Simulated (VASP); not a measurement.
# Mg3Zn (Fm-3m) in VASP: notebook

Mg3Zn is run at these levels: PBEsol; tasks: single point.

Everything below comes from runs of VASP 6.6.1. Logs are shortened: lines on timing, memory, paths and dates and some standing lists are left out, and cuts for length are marked.

## 1. The cell of the first run

It takes space group Fm-3m (No. 225, cubic). Conventional cell: a = 6.630 Å, b = 6.630 Å, c = 6.630 Å, α = 90.00°, β = 90.00°, γ = 90.00°. Mg (site symmetry m-3m) has 8 Mg at 2.87 Å and 6 Zn at 3.32 Å within 3.8 Å. Within 3.8 Å of Mg (site symmetry -43m) lie 10 Mg at 2.87 to 3.32 Å and 4 Zn at 2.87 Å. Zn (site symmetry m-3m) has 14 Mg at 2.87 to 3.32 Å within 3.8 Å.

## 2. Single point, PBEsol

INCAR

```
PREC = Accurate
ENCUT = 520
EDIFF = 1E-7
ISMEAR = 0
SIGMA = 0.1
LREAL = False
LASPH = True
NELM = 60
ALGO = Normal
ISIF = 2
LWAVE = False
LCHARG = False
GGA = PS
NBANDS = 17
```

KPOINTS

```
regular mesh
0
Gamma
  6 6 6
```

POSCAR

```
Mg3Zn
1.0
    0.0000000000      3.3152105548      3.3152105548
    3.3152105548      0.0000000000      3.3152105548
    3.3152105548      3.3152105548      0.0000000000
Mg Zn
3 1
Direct
    0.5000000000      0.5000000000      0.5000000000
    0.2500000000      0.2500000000      0.2500000000
    0.7500000000      0.7500000000      0.7500000000
    0.0000000000      0.0000000000      0.0000000000
```

Potentials or basis: VASP PAW PBE potentials, release 64 (Mg, Zn).

Command:

```console
$ cat potpaw_PBE.64/Mg/POTCAR potpaw_PBE.64/Zn/POTCAR > POTCAR
$ mpirun -np 1 vasp_std > vasp.out
```

OUTCAR:

```text
PREC = Accurate
   ENCUT = 520
   EDIFF = 1E-7
   ISMEAR = 0
   LREAL = False
   LASPH = True
   NELM = 60
   ISIF = 2
   GGA = PS

 ion  position               nearest neighbor table
   1  0.500  0.500  0.500-   2 2.87   2 2.87   2 2.87   2 2.87   3 2.87   3 2.87   3 2.87   3 2.87
                             4 3.32   4 3.32   4 3.32   4 3.32   4 3.32   4 3.32
   2  0.250  0.250  0.250-   4 2.87   4 2.87   4 2.87   1 2.87   4 2.87   1 2.87   1 2.87   1 2.87
                             3 3.32   3 3.32   3 3.32   3 3.32   3 3.32   3 3.32
   3  0.750  0.750  0.750-   1 2.87   1 2.87   1 2.87   1 2.87   4 2.87   4 2.87   4 2.87   4 2.87
                             2 3.32   2 3.32   2 3.32   2 3.32   2 3.32   2 3.32
   4  0.000  0.000  0.000-   3 2.87   3 2.87   3 2.87   2 2.87   3 2.87   2 2.87   2 2.87   2 2.87
                             1 3.32   1 3.32   1 3.32   1 3.32   1 3.32   1 3.32

  LATTYP: Found a face centered cubic cell.
 ALAT       =     6.6304211096

  Lattice vectors:

 A1 = (   0.0000000000,   3.3152105548,   3.3152105548)
 A2 = (   3.3152105548,   0.0000000000,   3.3152105548)
 A3 = (   3.3152105548,   3.3152105548,   0.0000000000)

Analysis of symmetry for initial positions (statically):
=====================================================================
 Subroutine PRICEL returns:
 Original cell was already a primitive cell.

 Routine SETGRP: Setting up the symmetry group for a
 face centered cubic supercell.

 Subroutine GETGRP returns: Found 48 space group operations
 (whereof 48 operations were pure point group operations)
 out of a pool of 48 trial point group operations.

The static configuration has the point symmetry O_h .

Analysis of symmetry for dynamics (positions and initial velocities):
=====================================================================
 Subroutine PRICEL returns:
 Original cell was already a primitive cell.

 Routine SETGRP: Setting up the symmetry group for a
 face centered cubic supercell.

 Subroutine GETGRP returns: Found 48 space group operations
 (whereof 48 operations were pure point group operations)
 out of a pool of 48 trial point group operations.

The dynamic configuration has the point symmetry O_h .

 Subroutine INISYM returns: Found 48 space group operations
 (whereof 48 operations are pure point group operations),
 and found     1 'primitive' translations

----------------------------------------------------------------------------------------

                                     Primitive cell

  volume of cell :      72.8724

  direct lattice vectors                    reciprocal lattice vectors
     0.000000000  3.315210555  3.315210555    -0.150819983  0.150819983  0.150819983
     3.315210555  0.000000000  3.315210555     0.150819983 -0.150819983  0.150819983
     3.315210555  3.315210555  0.000000000     0.150819983  0.150819983 -0.150819983

  length of vectors
     4.688415729  4.688415729  4.688415729     0.261227874  0.261227874  0.261227874

  position of ions in fractional coordinates (direct lattice)
     0.500000000  0.500000000  0.500000000
     0.250000000  0.250000000  0.250000000
     0.750000000  0.750000000  0.750000000
     0.000000000  0.000000000  0.000000000

  ion indices of the primitive-cell ions
   primitive index   ion index
                 1           1
                 2           2
                 3           3
                 4           4

----------------------------------------------------------------------------------------

 KPOINTS: regular mesh

Automatic generation of k-mesh.
 Grid dimensions read from file:
 generate k-points for:    6    6    6

 Generating k-lattice:

  Cartesian coordinates                     Fractional coordinates (reciprocal lattice)
    -0.025136664  0.025136664  0.025136664     0.166666667  0.000000000  0.000000000
     0.025136664 -0.025136664  0.025136664     0.000000000  0.166666667  0.000000000
     0.025136664  0.025136664 -0.025136664     0.000000000  0.000000000  0.166666667

  Length of vectors
     0.043537979  0.043537979  0.043537979

  Shift w.r.t. Gamma in fractional coordinates (k-lattice)
     0.000000000  0.000000000  0.000000000

 Subroutine IBZKPT returns following result:
 ===========================================

 Found     16 irreducible k-points:

 Following reciprocal coordinates:
            Coordinates               Weight
  0.000000  0.000000  0.000000      1.000000
  0.166667  0.000000  0.000000      8.000000
  0.333333  0.000000  0.000000      8.000000
  0.500000  0.000000  0.000000      4.000000
  0.166667  0.166667  0.000000      6.000000
  0.333333  0.166667  0.000000     24.000000
[... 8 lines left out ...]
 -0.333333  0.333333  0.166667     24.000000
 -0.333333  0.500000  0.166667     12.000000
   k-points           NKPTS =     16   k-points in BZ     NKDIM =     16   number of bands    NBANDS=     17
   number of dos      NEDOS =    301   number of ions     NIONS =      4
   total plane-waves  NPLWV =  46656
   dimension x,y,z NGX =    36 NGY =   36 NGZ =   36
   dimension x,y,z NGXF=    72 NGYF=   72 NGZF=   72
   ions per type =               3   1
   NGX,Y,Z   is equivalent  to a cutoff of  12.77, 12.77, 12.77 a.u.
   NGXF,Y,Z  is equivalent  to a cutoff of  25.53, 25.53, 25.53 a.u.
 SYSTEM =  unknown system
   PREC   = accura    normal or accurate (medium, high low for compatibility)
   ISTART =      0    job   : 0-new  1-cont  2-samecut
   ICHARG =      2    charge: 1-file 2-atom 10-const
   ISPIN  =      1    spin polarized calculation?
   LNONCOLLINEAR =      F non collinear calculations
   LSORBIT =      F    spin-orbit coupling
   LASPH  =      T    aspherical Exc in radial PAW
   ENCUT  =  520.0 eV  38.22 Ry    6.18 a.u.   8.72  8.72  8.72*2*pi/ulx,y,z
   NELM   =     60;   NELMIN=  2; NELMDL= -5     # of ELM steps
   EDIFF  = 0.1E-06   stopping-criterion for ELM
   LREAL  =      F    real-space projection
   EDIFFG = 0.1E-05   stopping-criterion for IOM
   NSW    =      0    number of steps for IOM
   IBRION =     -1    ionic relax: 0-MD 1-quasi-New 2-CG
   NFREE  =      0    steps in history (QN), initial steepest desc. (CG)
   ISIF   =      2    stress and relaxation
   ISYM   =      2    0-nonsym 1-usesym 2-fastsym
   POTIM  = 0.5000    time-step for ionic-motion
   TEBEG  =    0.0;   TEEND  =   0.0 temperature during run
   PSTRESS=    0.0 pullay stress
   NELECT =      18.0000    total number of electrons
   NUPDOWN=      -1.0000    fix difference up-down
   EMIN   =  10.00;   EMAX   =-10.00  energy-range for DOS
   EFERMI =   0.00;   METHOD = LEGACY
   ISMEAR =     0;   SIGMA  =   0.10  broadening in eV -4-tet -1-fermi 0-gaus
   EFERMI_NEDOS =   21; number of points for ismear=-14 and -15
   IALGO  =     38    algorithm
   IMIX   =      4    mixing-type and parameters
     AMIX     =   0.40;   BMIX     =  1.00
     AMIX_MAG =   1.60;   BMIX_MAG =  1.00
  volume/ion in A,a.u.               =      18.22       122.94
  Fermi-wavevector in a.u.,A,eV,Ry     =   1.027175  1.941080 14.355358  1.055089
  Thomas-Fermi vector in A             =   2.161107
   LORBIT       =      0    0 simple, 1 ext, 2 COOP (PROOUT), +10 PAW based schemes
   GGA     = PS    functional components
   LHFCALC =     F    Hartree Fock is set to
   AEXX    =    0.0000 exact exchange contribution
   IVDW    =     0    specifies the selected vdW correction
   LEPSILON=     F    determine dielectric tensor
   LRPA    =     F    only Hartree local field effects (RPA)
 non-spin polarized calculation
 Gauss-broadening in eV      SIGMA  =   0.10
  energy-cutoff  :      520.00
  volume of cell :       72.87
 maximum number of plane-waves:      1980
   NGX = 17   NGY = 17   NGZ = 17

 number of electron      17.9999992 magnetization

 Free energy of the ion-electron system (eV)
  ---------------------------------------------------
  ext. energy  EPLUGINS =         0.00000000
  ---------------------------------------------------
  free energy    TOTEN  =        -6.63694537 eV

  energy without entropy =       -6.62922433  energy(sigma->0) =       -6.63308485

 E-fermi :   3.5458     XC(G=0):  -9.6591

 val. band max:        3.2794161355   @ k =  -0.3333   0.3333   0.0000
 cond. band min:       3.5808938432   @ k =   0.3333   0.3333   0.0000
 fundamental gap:      0.3014777077
 Fermi energy:         3.5458027128

 k-point     1 :       0.0000    0.0000    0.0000
  band No.  band energies     occupation
      1      -4.9203      2.00000
      2      -3.8977      2.00000
      3      -3.8977      2.00000
      4      -3.8977      2.00000
      5      -3.8323      2.00000
      6      -3.8323      2.00000
[... 9 lines left out ...]
     16       7.8659      0.00000
     17       8.0756      0.00000

 k-point     2 :       0.1667    0.0000    0.0000
  band No.  band energies     occupation
      1      -4.6376      2.00000
      2      -3.8989      2.00000
      3      -3.8908      2.00000
      4      -3.8908      2.00000
      5      -3.8335      2.00000
      6      -3.8335      2.00000
[... 9 lines left out ...]
     16       7.8326      0.00000
     17       9.5502      0.00000

 k-point     3 :       0.3333    0.0000    0.0000
  band No.  band energies     occupation
      1      -4.0101      2.00000
      2      -3.8833      2.00000
      3      -3.8833      2.00000
      4      -3.8293      2.00000
      5      -3.8293      2.00000
      6      -3.6843      2.00000
[... 9 lines left out ...]
     16       9.8444      0.00000
     17      13.0069      0.00000

 k-point     4 :       0.5000    0.0000    0.0000
  band No.  band energies     occupation
      1      -3.9658      2.00000
      2      -3.8832      2.00000
      3      -3.8832      2.00000
      4      -3.8234      2.00000
      5      -3.8234      2.00000
      6      -2.5602      2.00000
[... 9 lines left out ...]
     16      11.0915      0.00000
     17      11.0915      0.00000

 k-point     5 :       0.1667    0.1667    0.0000
  band No.  band energies     occupation
      1      -4.5442      2.00000
      2      -3.9086      2.00000
      3      -3.8841      2.00000
      4      -3.8841      2.00000
      5      -3.8406      2.00000
      6      -3.8262      2.00000
[... 9 lines left out ...]
     16       8.2089      0.00000
     17       8.7262      0.00000

 k-point     6 :       0.3333    0.1667    0.0000
  band No.  band energies     occupation
      1      -4.0050      2.00000
      2      -3.9056      2.00000
      3      -3.8757      2.00000
      4      -3.8728      2.00000
      5      -3.8213      2.00000
      6      -3.7338      2.00000
[... 9 lines left out ...]
     16      10.2128      0.00000
     17      11.1438      0.00000
[... 121 lines left out ...]
 k-point    13 :       0.5000    0.5000    0.0000
  band No.  band energies     occupation
      1      -3.9427      2.00000
      2      -3.9350      2.00000
      3      -3.8381      2.00000
      4      -3.8381      2.00000
      5      -3.8081      2.00000
      6      -1.7814      2.00000
[... 9 lines left out ...]
     16      11.3734      0.00000
     17      12.1480      0.00000

 k-point    14 :       0.5000    0.3333    0.1667
  band No.  band energies     occupation
      1      -3.9155      2.00000
      2      -3.8977      2.00000
      3      -3.8846      2.00000
      4      -3.8549      2.00000
      5      -3.8241      2.00000
      6      -2.9956      2.00000
[... 9 lines left out ...]
     16      10.2876      0.00000
     17      11.3040      0.00000

 k-point    15 :      -0.3333    0.3333    0.1667
  band No.  band energies     occupation
      1      -3.9119      2.00000
      2      -3.8969      2.00000
      3      -3.8782      2.00000
      4      -3.8496      2.00000
      5      -3.8276      2.00000
      6      -1.9465      2.00000
[... 9 lines left out ...]
     16      11.2719      0.00000
     17      12.0982      0.00000

 k-point    16 :      -0.3333    0.5000    0.1667
  band No.  band energies     occupation
      1      -3.9225      2.00000
      2      -3.9072      2.00000
      3      -3.8713      2.00000
      4      -3.8381      2.00000
      5      -3.8216      2.00000
      6      -1.5716      2.00000
[... 9 lines left out ...]
     16      11.9617      0.00000
     17      12.9592      0.00000

------------------------ aborting loop because EDIFF is reached ----------------------------------------

  FORCE on cell =-STRESS in cart. coord.  units (eV):
  Direction    XX          YY          ZZ          XY          YZ          ZX
  --------------------------------------------------------------------------------------
  -------------------------------------------------------------------------------------
  Total        1.6300125      1.6300125      1.6300125      0.0000000     -0.0000000      0.0000000
  in kB       35.8375382     35.8375382     35.8375382      0.0000000     -0.0000000      0.0000000
  external PRESSURE =      35.8375382 kB  Pullay stress =       0.0000000 kB

 VOLUME and BASIS-vectors are now :
 -----------------------------------------------------------------------------
  energy-cutoff  :      520.00
  volume of cell :       72.87
      direct lattice vectors                 reciprocal lattice vectors
     0.000000000  3.315210555  3.315210555    -0.150819983  0.150819983  0.150819983
     3.315210555  0.000000000  3.315210555     0.150819983 -0.150819983  0.150819983
     3.315210555  3.315210555  0.000000000     0.150819983  0.150819983 -0.150819983

 POSITION                                       TOTAL-FORCE (eV/Angst)
 -----------------------------------------------------------------------------------
      3.31521      3.31521      3.31521        -0.000000      0.000000      0.000000
      1.65761      1.65761      1.65761         0.000000      0.000000     -0.000000
      4.97282      4.97282      4.97282        -0.000000     -0.000000     -0.000000
      0.00000      0.00000      0.00000        -0.000000      0.000000      0.000000
 -----------------------------------------------------------------------------------
    total drift:                               -0.000000      0.000000      0.000000

  FREE ENERGIE OF THE ION-ELECTRON SYSTEM (eV)
  ---------------------------------------------------
  free  energy   TOTEN  =        -6.6369453685 eV

  energy  without entropy=       -6.6292243274  energy(sigma->0) =       -6.63308485
```

It took 31 s on 1 thread of Intel Xeon 8259CL, shared host; peak memory 0.2 GiB.

What came out:

* Free energy: -6.6369 eV
* Pressure: 3.6 GPa
* Band gap on the k mesh: zero (band 9 reaches 4.39 eV, above the bottom of band 10 at 2.02 eV)

Caveat: the PAW data sets were made with another functional, which shifts forces and pressure a little.

## 3. Single point, PBEsol

This run uses another cell than the first one, of 18.72 Å³/atom, 1.028 times its volume.

INCAR: that of step 2 with these lines changed.

```diff
@@ -11,4 +11,6 @@
 LWAVE = False
-LCHARG = False
+LCHARG = True
 GGA = PS
+LELF = True
+LVHAR = True
 NBANDS = 17
```

KPOINTS

```
Automatic mesh
0
Gamma
  6 6 6
```

POSCAR

```
Mg3Zn
1.0
    0.0000000000      3.3456270296      3.3456270296
    3.3456270296      0.0000000000      3.3456270296
    3.3456270296      3.3456270296      0.0000000000
Mg Zn
3 1
Direct
    0.5000000000      0.5000000000      0.5000000000
    0.2500000000      0.2500000000      0.2500000000
    0.7500000000      0.7500000000      0.7500000000
    0.0000000000      0.0000000000      0.0000000000
```

Potentials or basis: VASP PAW PBE potentials, release 64 (Mg, Zn).

Command:

```console
$ cat potpaw_PBE.64/Mg/POTCAR potpaw_PBE.64/Zn/POTCAR > POTCAR
$ mpirun -np 1 vasp_std > vasp.out
```

Run time: 40 s. Hardware: 1 thread of Intel Xeon 8259CL, shared host; peak memory 0.21 GiB.

It converged, with:

```yaml
Free_energy: -6.6725 eV
Pressure: 2.1 GPa
Band_gap_on_the_k_mesh: zero (band 9 reaches 4.24 eV, above the bottom of band 10 at 1.85 eV)
```

Levels at points of the mesh, in eV from the Fermi level:
| k point | band 7 | band 8 | band 9 | band 10 | band 11 | band 12 |
| --- | --- | --- | --- | --- | --- | --- |
| (0.00, 0.00, 0.00) | 0.88 | 0.88 | 0.88 | 1.81 | 1.81 | 1.81 |
| (0.50, 0.00, 0.00) | -5.45 | 0.18 | 0.18 | 0.91 | 0.91 | 1.42 |
| (0.50, 0.50, 0.00) | -4.64 | -1.94 | -1.94 | -1.51 | -0.31 | 6.80 |

Caveat: the PAW data sets were made with another functional, which shifts forces and pressure a little.

(Part 1 of 2 ends here.)
